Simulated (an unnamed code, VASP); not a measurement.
## Cross-check of Li3As between VASP and the unnamed code

One calculation is typed for both programs; each brings its own data sets and cutoff. How far apart do they land?

Calculated with the unnamed code; plane waves, with VASP 6.6.1 beside it; single point at LDA.

The database entry behind the starting cell is an old determination (1937), so it need not match the best structure at ambient conditions.

## 1. Starting point

The structure is hexagonal, space group P6_3/mmc (No. 194). The conventional cell has a = 4.387 Å, b = 4.387 Å, c = 7.810 Å, α = 90.00°, β = 90.00°, γ = 120.00°. As has 11 Li at 2.53 to 2.80 Å nearest. Li has 3 As at 2.53 Å and 6 Li at 2.80 Å nearest. Li has 4 Li at 2.39 to 2.80 Å and 4 As at 2.71 to 2.80 Å nearest. Farther neighbours are not listed.

## 2. VASP: single point, LDA

With cell and atoms fixed, the geometry can't cause a difference; cores, projectors, grids and the points listed under the comparison can.

Lines of VASP's logs that name or quote its potential files are left out.

Contents of INCAR:

```
SYSTEM = Li3As
PREC = Accurate
ENCUT = 650
EDIFF = 1E-07
NELM = 100
ISMEAR = 0
SIGMA = 0.01
LREAL = .FALSE.
ALGO = Normal
GGA = CA
NBANDS = 22
LORBIT = 11
LWAVE = .FALSE.
LCHARG = .FALSE.
KPAR = 4
```

Contents of POSCAR:

```
Li3As
1.0
    4.3870000000      0.0000000000      0.0000000000
   -2.1935000000      3.7992534464      0.0000000000
    0.0000000000      0.0000000000      7.8100000000
As Li
2 6
Direct
    0.3333333333      0.6666666667      0.2500000000
    0.6666666667      0.3333333333      0.7500000000
    0.0000000000      0.0000000000      0.2500000000
    0.0000000000      0.0000000000      0.7500000000
    0.3333333333      0.6666666667      0.5970000000
    0.6666666667      0.3333333333      0.0970000000
    0.3333333333      0.6666666667      0.9030000000
    0.6666666667      0.3333333333      0.4030000000
```

Contents of KPOINTS:

```
Automatic mesh
0
Gamma
6 6 3
0 0 0
```

Potentials, in the order of the species: As and Li_sv (PBE family, release 64).

Started as:

```console
$ mpirun -np 4 vasp_std
```

Numbers of over 12 decimals in the logs are rounded to 6 here.

Log:

```text
[banner, memory and clock lines left out]
running    4 mpi-ranks, on    1 nodes
 distrk:  each k-point on    1 cores,    4 groups
 distr:  one band on    1 cores,    1 groups

 POSCAR found type information on POSCAR AsLi
 POSCAR found :  2 types and       8 ions
|                                                                             |
|               ----> ADVICE to this user running VASP <----                  |
|                                                                             |
|     You enforced a specific xc type in the INCAR file but a different       |
|     [... a line on the potential file left out ...]
|     I HOPE YOU KNOW WHAT YOU ARE DOING!                                     |
|                                                                             |

 LDA part: xc-table for (Slater(with rela. corr.)+CA(PZ))
 , standard interpolation
 POSCAR, INCAR and KPOINTS ok, starting setup
 FFT: planning ... GRIDC
 FFT: planning ... GRID_SOFT
 FFT: planning ... GRID
 WAVECAR not read
 entering main loop
       N       E                     dE             d eps       ncg     rms          rms(c)
DAV:   1     0.165788165505E+03    0.16579E+03   -0.13784E+04   616   0.147E+03
DAV:   2    -0.262533144580E+01   -0.16841E+03   -0.15944E+03   666   0.346E+02
DAV:   3    -0.262397283191E+02   -0.23614E+02   -0.23429E+02  1060   0.759E+01
DAV:   4    -0.296387457246E+02   -0.33990E+01   -0.33714E+01   998   0.362E+01
DAV:   5    -0.299037896615E+02   -0.26504E+00   -0.26501E+00  1004   0.718E+00    0.428E+00
DAV:   6    -0.291904534858E+02    0.71334E+00   -0.10876E+00   742   0.416E+00    0.228E+00
DAV:   7    -0.290630144436E+02    0.12744E+00   -0.65566E-01   994   0.268E+00    0.756E-01
DAV:   8    -0.290578899946E+02    0.51244E-02   -0.10296E-01   786   0.152E+00    0.214E-01
DAV:   9    -0.290567192103E+02    0.11708E-02   -0.12837E-02   830   0.457E-01    0.161E-01
DAV:  10    -0.290567118829E+02    0.73274E-05   -0.24546E-03   834   0.254E-01    0.376E-02
DAV:  11    -0.290566870539E+02    0.24829E-04   -0.14965E-04   912   0.739E-02    0.141E-02
DAV:  12    -0.290566873160E+02   -0.26209E-06   -0.17396E-05   984   0.208E-02    0.237E-03
DAV:  13    -0.290566873169E+02   -0.88630E-09   -0.14672E-06   980   0.611E-03    0.159E-03
DAV:  14    -0.290566873361E+02   -0.19217E-07   -0.16005E-07   640   0.230E-03
   1 F= -.29056687E+02 E0= -.29056687E+02  d E =-.162530E-96
```

OUTCAR, selected parts (step 2):

```text
ion  position               nearest neighbor table
   1  0.333  0.667  0.250-   3 2.53   3 2.53   3 2.53   7 2.71   5 2.71
   2  0.667  0.333  0.750-   4 2.53   4 2.53   4 2.53   8 2.71   6 2.71
   3  0.000  0.000  0.250-   1 2.53   1 2.53   1 2.53
   4  0.000  0.000  0.750-   2 2.53   2 2.53   2 2.53
   5  0.333  0.667  0.597-   7 2.39   1 2.71
   6  0.667  0.333  0.097-   8 2.39   2 2.71
   7  0.333  0.667  0.903-   5 2.39   1 2.71
   8  0.667  0.333  0.403-   6 2.39   2 2.71

  LATTYP: Found a hexagonal cell.
 ALAT       =     4.3870000000
 C/A-ratio  =     1.7802598587

 Subroutine GETGRP returns: Found 24 space group operations
 (whereof 12 operations were pure point group operations)

The static configuration has the point symmetry D_3d.
 The point group associated with its full space group is D_6h.

 Found     14 irreducible k-points:

   k-points           NKPTS =     14   k-points in BZ     NKDIM =     14   number of bands    NBANDS=     22

   dimension x,y,z NGX =    36 NGY =   36 NGZ =   70
   dimension x,y,z NGXF=    72 NGYF=   72 NGZF=  140

   ENCUT  =  650.0 eV  47.77 Ry    6.91 a.u.   9.12  9.12 16.24*2*pi/ulx,y,z

   NELECT =      28.0000    total number of electrons

 k-points in reciprocal lattice and weights: Automatic mesh
   0.00000000  0.00000000  0.00000000       0.009
   0.16666667  0.00000000  0.00000000       0.056
   0.33333333  0.00000000  0.00000000       0.056
   0.50000000 -0.00000000  0.00000000       0.028
   0.16666667  0.16666667  0.00000000       0.056
   0.33333333  0.16666667  0.00000000       0.111
   0.33333333  0.33333333  0.00000000       0.019
   0.00000000  0.00000000  0.33333333       0.019
   0.16666667  0.00000000  0.33333333       0.111
[...]
0.33333333  0.16666667  0.33333333       0.222
   0.33333333  0.33333333  0.33333333       0.037

 average (electrostatic) potential at core
       1 -50.7281       2 -50.7281       3 -61.7481       4 -61.7481       5 -62.0280
       6 -62.0280       7 -62.0280       8 -62.0280

 E-fermi :   1.9881

 k-point     1 :       0.0000    0.0000    0.0000
  band No.  band energies     occupation
    ...
     10       1.4295      2.00000
     11       1.4295      2.00000
     12       1.5286      2.00000
     13       1.8419      2.00000
     14       1.8419      2.00000
     15       3.6058      0.00000
     16       5.2729      0.00000
     17       5.3980      0.00000
     18       5.4009      0.00000
     19       5.4009      0.00000
    ...

 k-point     2 :       0.1667    0.0000    0.0000
  band No.  band energies     occupation
    ...
     10       0.4576      2.00000
     11       0.9259      2.00000
     12       0.9451      2.00000
     13       1.4670      2.00000
     14       1.5978      2.00000
     15       4.0214      0.00000
     16       5.1988      0.00000
     17       5.5753      0.00000
     18       5.9366      0.00000
     19       6.2087      0.00000
    ...

 k-point     3 :       0.3333    0.0000    0.0000
  band No.  band energies     occupation
    ...
     10      -0.5799      2.00000
     11      -0.2102      2.00000
     12       0.3446      2.00000
     13       1.1275      2.00000
     14       1.1281      2.00000
     15       4.2316      0.00000
     16       4.4538      0.00000
     17       5.4252      0.00000
     18       5.9475      0.00000
     19       6.0540      0.00000
    ...

  Total       -2.8270129     -2.8270129     -1.3459165      0.0000000     -0.0000000     -0.0000000
  in kB      -34.7953689    -34.7953689    -16.5657750      0.0000000     -0.0000000     -0.0000000
  external PRESSURE =     -28.7188376 kB  Pullay stress =       0.0000000 kB

  energy-cutoff  :      650.00
  volume of cell :      130.17
      direct lattice vectors                 reciprocal lattice vectors
     4.387000000  0.000000000  0.000000000     0.227946205  0.131604803  0.000000000
    -2.193500000  3.799253446  0.000000000     0.000000000  0.263209605  0.000000000
     0.000000000  0.000000000  7.810000000     0.000000000  0.000000000  0.128040973

 POSITION                                       TOTAL-FORCE (eV/Angst)
 -----------------------------------------------------------------------------------
     -0.00000      2.53284      1.95250         0.000000      0.000000     -0.000000
      2.19350      1.26642      5.85750        -0.000000     -0.000000     -0.000000
      0.00000      0.00000      1.95250        -0.000000     -0.000000     -0.000000
      0.00000      0.00000      5.85750        -0.000000      0.000000     -0.000000
     -0.00000      2.53284      4.66257         0.000000     -0.000000     -0.459747
      2.19350      1.26642      0.75757         0.000000     -0.000000     -0.459747
     -0.00000      2.53284      7.05243        -0.000000      0.000000      0.459747
      2.19350      1.26642      3.14743         0.000000      0.000000      0.459747
 -----------------------------------------------------------------------------------
    total drift:                               -0.000000      0.000000      0.000000

  FREE ENERGIE OF THE ION-ELECTRON SYSTEM (eV)
  ---------------------------------------------------
  free  energy   TOTEN  =       -29.0566873361 eV

  energy  without entropy=      -29.0566873361  energy(sigma->0) =      -29.05668734

 total charge
# of ion       s       p       d       tot
------------------------------------------
    1        1.193   1.628   0.004   2.825
    2        1.193   1.628   0.004   2.825
    3        2.031   0.090   0.000   2.121
    4        2.031   0.090   0.000   2.121
    5        2.023   0.077   0.000   2.100
    6        2.023   0.077   0.000   2.100
    7        2.023   0.077   0.000   2.100
    8        2.023   0.077   0.000   2.100
--------------------------------------------------
tot         14.542   3.745   0.009  18.295

[... 3 further parts left out ...]
```

The run ends at a pressure of -2.87 GPa, with forces up to 0.46 eV/Å.

## 3. The unnamed code: single point, LDA

The unnamed code runs on its default PAW (the set named soft_2) files.

The same cell, functional (in two slightly different forms), mesh and smearing now go to the unnamed code, which takes its cutoff from its data sets.

Contents of input.yaml:

```yaml
crystal:
  lattice:
    - [4.387, 0.0, 0.0]
    - [-2.1935, 3.7992534464, 0.0]
    - [0.0, 0.0, 7.81]
  atoms:
    - { symbol: As, position: [0.3333333333, 0.6666666667, 0.25] }
    - { symbol: As, position: [0.6666666667, 0.3333333333, 0.75] }
    - { symbol: Li, position: [0.0, 0.0, 0.25] }
    - { symbol: Li, position: [0.0, 0.0, 0.75] }
    - { symbol: Li, position: [0.3333333333, 0.6666666667, 0.597] }
    - { symbol: Li, position: [0.6666666667, 0.3333333333, 0.097] }
    - { symbol: Li, position: [0.3333333333, 0.6666666667, 0.903] }
    - { symbol: Li, position: [0.6666666667, 0.3333333333, 0.403] }
hamiltonian:
  xc: lda
  pseudopotentials: { kind: paw }
kpoints:
  mp_grid: { grid: [6, 6, 3] }
scf:
  occupations: { method: gaussian, width: 0.01 }
  n_extra_bands: 6
output:
  forces: true
  stress: true
  eigenvalues: true
  write_density: true
  write_potential: true
  elf: true
  volumetric_format: npy
```

Started as:

```console
$ dft run input.yaml --threads 4 --pin off --max-ram 9216MiB --backend cpu --events-out ev --progress --plain --runs-dir out
```

Log:

```text
scf.n_extra_bands = 6 over 24 filled bands (N_el = 48.0): the run solves 30 bands
Engine: dft, aarch64-unknown-linux-gnu
Pseudopotentials: kind: paw
Pseudopotential: As, paw, valence charge 15, recommended cutoff 420 eV (normal), As.paw
Pseudopotential: Li, paw, valence charge 3, recommended cutoff 420 eV (normal), Li.paw
Functional definition: SPW92
  exchange = slater_x
  correlation = pw_c
Crystal: 8 atoms, lattice volume = 130.172 Å³
Basis set: ecut = 420 eV, 2577 PW (Γ)
Bands: 30, of which v1, the nominal top of the filled ones, is band 24 counted from 1 (23 counted from 0)
Symmetry: 24 space group operations
Space group: P63/mmc (ITA 194), of the structure as read, at distance tolerance 5.1e-5 Å
k-points: 14 of 108
Non-local potential: As, projectors of the file, l = 0: 2, l = 1: 2, l = 2: 3, l = 3: 1
Non-local potential: Li, projectors of the file, l = 0: 3, l = 1: 2, l = 2: 1
PAW form: soft (Blöchl's): semilocal exchange-correlation on the pseudo side does not see the compensation charge
PAW frozen core: As, regenerated for the run's functional, and the local potential with it (the file was generated under x = pbe(κ = 0.804, μ = 0.219515), c = pbe(β = 0.066725))
PAW one-centre angular grid: As, 590 points (default); XC on 64 Gauss nodes
PAW one-centre angular grid: Li, 110 points (default); XC on 64 Gauss nodes
Initial density: superposition of atomic densities (neutral atoms: chi_scale 0, normalization atom), corrected by the library's trained network
Initial wavefunctions: pseudopotential atomic-orbital guess
Functional: x = slater, c = lda
SCF iter   1: F=—  HF=-10763.156768 eV  |F-HF|=—  |Δ(HF+E_count)|=         —  Δρ=5.51e-3  dr2=1.45e-2  ethr=1.77e-3  ⟨swp⟩=6.0  Hψ=1690  notcnv=0
preconditioner: auto → Resta (q_TF=auto, 2.310 Å⁻¹)  ε∞=4.0  [insulator: Δε(μ)=0.847 eV  Ē_g=7.524 eV  σ=0.010 eV  W_gap=1.00  n_scr=34 (ndim 8)  ℏωp=13.0 eV  f_vac=0.001  D(μ)=0.00/eV (n_scr^D=0)  ε∞_Penn≈4.0]
SCF iter   2: F=—  HF=-10763.131460 eV  |F-HF|=—  |Δ(HF+E_count)|=   2.53e-2  Δρ=2.55e-3  dr2=3.42e-3  ethr=3.02e-5  ⟨swp⟩=2.1  Hψ=934  notcnv=0  defer=20
SCF iter   3: F=—  HF=-10763.127000 eV  |F-HF|=—  |Δ(HF+E_count)|=   4.46e-3  Δρ=4.53e-4  dr2=2.53e-4  ethr=7.14e-6  ⟨swp⟩=2.0  Hψ=800  notcnv=0  defer=20
SCF iter   4: F=—  HF=-10763.126990 eV  |F-HF|=—  |Δ(HF+E_count)|=   1.00e-5  Δρ=6.29e-5  dr2=1.12e-5  ethr=5.26e-7  ⟨swp⟩=1.0  Hψ=400  notcnv=0  defer=20
SCF iter   5: F=—  HF=-10763.126985 eV  |F-HF|=—  |Δ(HF+E_count)|=   4.49e-6  Δρ=2.03e-5  dr2=6.37e-7  ethr=2.34e-8  ⟨swp⟩=2.0  Hψ=652  notcnv=0  defer=20
SCF iter   6: F=—  HF=-10763.126985 eV  |F-HF|=—  |Δ(HF+E_count)|=   6.43e-7  Δρ=1.08e-5  dr2=1.40e-7  ethr=2.08e-10  ⟨swp⟩=10.8  Hψ=2998  notcnv=0
SCF iter   7: F=-10763.126985 eV  HF=-10763.126985 eV  |F-HF|=9.80e-10  |Δ(HF+E_count)|=   5.48e-8  Δρ=1.43e-6  dr2=4.62e-9  ethr=2.08e-10  ⟨swp⟩=6.1  Hψ=1932  notcnv=0
SCF 1 converged in 7 iterations: F = -10763.126985 eV  dr2 = 4.62e-9
  greatest PAW one-centre occupation: 1.000 electrons in one spin orbital (limit 2), on the Li atom at site 3 (counted from 0), in its partial waves of l = 0
SCF converged after 7 iterations
Free energy (F): -10763.126985 eV
Harris-Foulkes:  -10763.126985 eV  (|F-HF|=9.80e-10)
Internal energy: -10763.126985 eV  (E = F + TS)
E sigma→0 (E₀):  -10763.126985 eV
Fermi energy:    4.359970 eV
--- Per-component energies (eV) ---
  E_band       = -1086.004446
  E_kinetic    = 341.229249
  E_local      = -5066.731492  (includes V_loc(G=0)·N_el)
  E_nonlocal   = -1528.043312
  E_hartree    = 2514.428187
  E_xc         = -222.824919
  E_vxc        = -243.870663  (∫ρ·V_xc dr)
  E_paw        = -3619.904568  (= ΣΔE_a)
  E_vpaw       = 382.555899  (= ΣTr[D̂ρ^β])
  E_aug_tail   = 0.000090  (compensation charges beyond the density's cutoff)
  E_ewald      = -3185.430679
  E_core_change = 4.150460  (= ΣΔE_core)
  E_smearing   = -0.000000  (= −TS)
  E_closure    = -0.000000  (closes the sum)
  Σ components = -10763.126985   (vs F -10763.126985, Δ=0.00e0)
--- Forces (eV/Å), atoms counted from 1 ---
  atom   1  As     0.00000000    -0.00000000     0.00000000
  atom   2  As     0.00000000     0.00000000     0.00000000
  atom   3  Li    -0.00000000    -0.00000000     0.00000000
  atom   4  Li    -0.00000000     0.00000000     0.00000000
  atom   5  Li    -0.00000000    -0.00000000    -0.45992206
  atom   6  Li    -0.00000000     0.00000000    -0.45992206
  atom   7  Li    -0.00000000    -0.00000000     0.45992206
  atom   8  Li    -0.00000000     0.00000000     0.45992206
  max |Σ_I F_I| component: 8.73e-17 eV/Å
--- Stress (GPa, compression-positive) ---
       -3.585631       0.000000       0.000000
       -0.000000      -3.585631       0.000000
        0.000000       0.000000      -1.673652
  P = ⅓ Tr σ = -2.9483 GPa (-29.483 kbar)
--- Band table (eV; the first three rows and the last of 14) ---
  k-point 0: bands = [... 20 lower, 3.5375, 3.6372, 3.9479, 3.9479, 5.6869, 7.3883, 7.4804, 7.5245, ... 2 higher]
  k-point 1: bands = [... 20 lower, 3.6377, 3.6377, 3.8440, 3.8440, 6.7035, 7.2726, 7.4572, 7.4572, ... 2 higher]
  k-point 2: bands = [... 20 lower, 3.0300, 3.0553, 3.5759, 3.7050, 6.1188, 7.3000, 7.6896, 8.0527, ... 2 higher]
  k-point 13: bands = [... 20 lower, 1.3983, 1.9563, 2.8103, 2.8103, 5.6711, 7.5180, 7.7192, 7.7192, ... 2 higher]
```

Wall time 1.9 s (4 threads of Arm Neoverse V2, shared host); peak memory 0.42 GiB; 5.3 s of CPU time.

The run ends at a pressure of -2.95 GPa, with forces up to 0.46 eV/Å.

## 4. Side by side

Known differences besides the potentials themselves: the two LDA forms differ slightly; the data sets hold 48 valence electrons in the unnamed code (default PAW (the set named soft_2) files) and 28 in VASP; the cutoff is 420 eV in the unnamed code and 650 eV in VASP; the unnamed code makes its cores anew for this functional, VASP keeps those of its PBE data sets; VASP's log shows a relativistic correction to its local exchange, the unnamed code's none. Total energies have different zeros and are not compared.

Compared:

| quantity | unnamed code | VASP | difference |
| --- | --- | --- | --- |
| pressure (GPa) | -2.95 | -2.87 | -0.08 |
| gap on the k mesh (eV) | 0.824 | 0.811 | +0.013 |

Forces (eV/Å; atoms numbered as in POSCAR):

| atom | unnamed code x, y, z | VASP x, y, z |
| --- | --- | --- |
| As1 | 0.000, 0.000, 0.000 | 0.000, 0.000, 0.000 |
| As2 | 0.000, 0.000, 0.000 | 0.000, 0.000, 0.000 |
| Li3 | 0.000, 0.000, 0.000 | 0.000, 0.000, 0.000 |
| Li4 | 0.000, 0.000, 0.000 | 0.000, 0.000, 0.000 |
| Li5 | 0.000, 0.000, -0.460 | 0.000, 0.000, -0.460 |
| Li6 | 0.000, 0.000, -0.460 | 0.000, 0.000, -0.460 |
| Li7 | 0.000, 0.000, 0.460 | 0.000, 0.000, 0.460 |
| Li8 | 0.000, 0.000, 0.460 | 0.000, 0.000, 0.460 |

The forces differ by 0.1 meV/Å r.m.s., which is 0.0 % of the r.m.s. force of 0.19 eV/Å (both taken over all components). A gap on the mesh is an upper bound, since the band edges may lie between its points.

## 5. Results

| Quantity | Value |
| --- | --- |
| difference in gap on the k mesh (single point, LDA) | 0.013 eV |

**Reading.** The difference in gap on the k mesh is 0.013 eV (single point, LDA), within the 0.08 eV picked in this series as the mark of a large difference. Such differences can come from data sets, numerical settings and the points named under the comparisons, not from the functional's error against experiment.

[Lines on the potential files, build, host, timing and source positions are cut from VASP's logs without a mark.]

[Logs are printed without paths, hosts, clocks, repeated set-up lines and the standing remarks that a program may print on its own settings, such as how far it seeks lower states.]

[Hosts, paths, dates, database ids (printed as entryN), source tags and the programs' standing remarks are cut or masked in the printed files.]
